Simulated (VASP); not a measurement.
# YSc (P-6m2) in VASP: notebook, part 2 of 2

VASP 6.6.1. The steps go on from the part before.

### 6 Single point, PBEsol

This run uses another cell than the first one, of 30.74 Å³/atom.

Contents of INCAR:

```
ALGO = Normal
EDIFF = 1E-6
ENCUT = 520
GGA = PS
ISIF = 2
ISMEAR = 1
LASPH = T
LCHARG = T
LELF = T
LREAL = F
LVHAR = T
LWAVE = F
NBANDS = 18
NELM = 80
PREC = Accurate
SIGMA = 0.02
```

Contents of KPOINTS:

```
k-points
0
Gamma
  9 9 6
```

Contents of POSCAR:

```
YSc
1.0
    3.5892063907      0.0000000000      0.0000000000
   -1.7946031953      3.1083437286      0.0000000000
    0.0000000000      0.0000000000      5.5101059675
Y Sc
1 1
Direct
    0.0000000000      0.0000000000      0.0000000000
    0.3333333333      0.6666666667      0.5000000000
```

Potentials or basis: VASP PAW PBE potentials, release 64 (Y_sv, Sc_sv).

The run is started by

```sh
> cat potpaw_PBE.64/Y_sv/POTCAR potpaw_PBE.64/Sc_sv/POTCAR > POTCAR
> mpirun -np 1 vasp_std > vasp.out
```

OUTCAR:

```text
EDIFF = 1E-6
   ENCUT = 520
   GGA = PS
   ISIF = 2
   ISMEAR = 1
   LASPH = T
   LREAL = F
   NELM = 80
   PREC = Accurate

 ion  position               nearest neighbor table
   1  0.000  0.000  0.000-   2 3.45   2 3.45   2 3.45   2 3.45   2 3.45   2 3.45
   2  0.333  0.667  0.500-   1 3.45   1 3.45   1 3.45   1 3.45   1 3.45   1 3.45

  LATTYP: Found a hexagonal cell.
 ALAT       =     3.5892063907
 C/A-ratio  =     1.5351878292

  Lattice vectors:

 A1 = (   3.5892063907,   0.0000000000,   0.0000000000)
 A2 = (  -1.7946031953,   3.1083437286,   0.0000000000)
 A3 = (   0.0000000000,   0.0000000000,   5.5101059675)

Analysis of symmetry for initial positions (statically):
=====================================================================
 Subroutine PRICEL returns:
 Original cell was already a primitive cell.

 Routine SETGRP: Setting up the symmetry group for a
 hexagonal supercell.

 Subroutine GETGRP returns: Found 12 space group operations
 (whereof 12 operations were pure point group operations)
 out of a pool of 24 trial point group operations.

[... 159 lines left out ...]
  free energy    TOTEN  =       -13.23062723 eV

  energy without entropy =      -13.23031426  energy(sigma->0) =      -13.23052291

 E-fermi :   2.8493     XC(G=0):  -9.4644

 val. band max:        2.8466036523   @ k =   0.2222   0.2222   0.3333
 cond. band min:       2.8540333888   @ k =   0.3333   0.2222   0.3333
 fundamental gap:      0.0074297365
 Fermi energy:         2.8492722980

 k-point     1 :       0.0000    0.0000    0.0000
  band No.  band energies     occupation
      1     -46.8195      2.00000
      2     -39.6488      2.00000
      3     -25.5291      2.00000
      4     -25.4530      2.00000
      5     -25.4530      2.00000
      6     -19.6732      2.00000
[... 481 lines left out ...]
      5     -25.5074      2.00000
      6     -19.7387      2.00000
[... 10 lines left out ...]
     17       6.2941      0.00000
     18       6.5208      0.00000

 [... further k-points ...]

------------------------ aborting loop because EDIFF is reached ----------------------------------------

  FORCE on cell =-STRESS in cart. coord.  units (eV):
  Direction    XX          YY          ZZ          XY          YZ          ZX
  --------------------------------------------------------------------------------------
  -------------------------------------------------------------------------------------
  Total       -1.8079900     -1.8079898     -1.7832728     -0.0000000     -0.0000000     -0.0000000
  in kB      -47.1215084    -47.1215027    -46.4773067     -0.0000000     -0.0000000     -0.0000000
  external PRESSURE =     -46.9067726 kB  Pullay stress =       0.0000000 kB

 VOLUME and BASIS-vectors are now :
 -----------------------------------------------------------------------------
  energy-cutoff  :      520.00
  volume of cell :       61.47
      direct lattice vectors                 reciprocal lattice vectors
     3.589206391  0.000000000  0.000000000     0.278613123  0.160857371  0.000000000
    -1.794603195  3.108343729  0.000000000     0.000000000  0.321714742  0.000000000
     0.000000000  0.000000000  5.510105968     0.000000000  0.000000000  0.181484713

 POSITION                                       TOTAL-FORCE (eV/Angst)
 -----------------------------------------------------------------------------------
      0.00000      0.00000      0.00000        -0.000000      0.000000      0.000000
     -0.00000      2.07223      2.75505         0.000000     -0.000000      0.000000
 -----------------------------------------------------------------------------------
    total drift:                                0.000000      0.000000     -0.000000

  FREE ENERGIE OF THE ION-ELECTRON SYSTEM (eV)
  ---------------------------------------------------
  free  energy   TOTEN  =       -13.2306272346 eV

  energy  without entropy=      -13.2303142623  energy(sigma->0) =      -13.23052291
```

OSZICAR:

```text
N       E                     dE             d eps       ncg     rms          rms(c)
DAV:   1     0.210847090678E+03    0.21085E+03   -0.11093E+04  1728   0.121E+03
DAV:   2    -0.280948036021E+01   -0.21366E+03   -0.21057E+03  1736   0.379E+02
DAV:   3    -0.139307149831E+02   -0.11121E+02   -0.10877E+02  2610   0.861E+01
DAV:   4    -0.145459019082E+02   -0.61519E+00   -0.61343E+00  2934   0.176E+01
DAV:   5    -0.145565346781E+02   -0.10633E-01   -0.10628E-01  2534   0.190E+00    0.289E+01
DAV:   6    -0.135771761170E+02    0.97936E+00   -0.80880E+00  2636   0.171E+01    0.963E+00
DAV:   7    -0.134985570972E+02    0.78619E-01   -0.67321E+00  2646   0.840E+00    0.129E+01
DAV:   8    -0.132378598434E+02    0.26070E+00   -0.18828E+00  2638   0.754E+00    0.194E+00
DAV:   9    -0.132444244837E+02   -0.65646E-02   -0.20555E-01  2632   0.398E+00    0.711E-01
DAV:  10    -0.132306105108E+02    0.13814E-01   -0.87498E-02  2544   0.174E+00    0.244E-01
DAV:  11    -0.132306203524E+02   -0.98417E-05   -0.12914E-03  2406   0.237E-01    0.833E-02
DAV:  12    -0.132306319940E+02   -0.11642E-04   -0.16032E-04  2734   0.961E-02    0.346E-02
DAV:  13    -0.132306272243E+02    0.47697E-05   -0.72744E-05  2594   0.579E-02    0.755E-03
DAV:  14    -0.132306272346E+02   -0.10297E-07   -0.78514E-06  2172   0.193E-02
   1 F= -.13230627E+02 E0= -.13230523E+02  d E =-.312972E-03
```

stdout:

```text
POSCAR found type information on POSCAR Y Sc
 POSCAR found :  2 types and       2 ions
 scaLAPACK will be used
 -----------------------------------------------------------------------------
|                                                                             |
|                                                                             |
|     You enforced a specific xc type in the INCAR file but a different       |
|     I HOPE YOU KNOW WHAT YOU ARE DOING!                                     |
|                                                                             |
 -----------------------------------------------------------------------------

 LDA part: xc-table for (Slater+PW92), standard interpolation
 POSCAR, INCAR and KPOINTS ok, starting setup
 FFT: planning ... GRIDC
 FFT: planning ... GRID_SOFT
 FFT: planning ... GRID
 WAVECAR not read
 entering main loop
```

It took 84 s on 1 thread of Intel Xeon 8259CL, shared host; peak memory 0.22 GiB.

Results:

- Free energy: -13.2306 eV
- Pressure: -4.7 GPa
- Band gap on the k mesh: zero (bands 11 and 12 overlap by 1.38 eV)

Caveat: the cell stands under tension; the PAW data sets were made with another functional, which shifts forces and pressure a little.

### 7 The runs side by side

```csv
cell,gap on the mesh (eV),pressure (GPa)
"a = 3.448, b = 3.448, c = 5.294 Å, angles 90.0, 90.0, 120.0°, 2 atoms",none,0.1
"a = 3.485, b = 3.485, c = 5.350 Å, angles 90.0, 90.0, 120.0°, 2 atoms",none,-1.3
"a = 3.520, b = 3.520, c = 5.404 Å, angles 90.0, 90.0, 120.0°, 2 atoms",none,-2.6
"a = 3.555, b = 3.555, c = 5.458 Å, angles 90.0, 90.0, 120.0°, 2 atoms",none,-3.7
"a = 3.589, b = 3.589, c = 5.510 Å, angles 90.0, 90.0, 120.0°, 2 atoms",none,-4.7
```

Alike in all rows: task single point; level PBEsol; potentials or basis VASP PAW PBE potentials, release 64 (Y_sv, Sc_sv); no spin polarisation; k mesh 9 × 9 × 6; cutoff (eV) 520; smearing methfessel-paxton 0.02 eV.

Caveats: the PAW data sets were made with another functional, which shifts forces and pressure a little; the cell stands under tension (at least some runs).

Absolute energies hang on the potentials; compare differences alone.
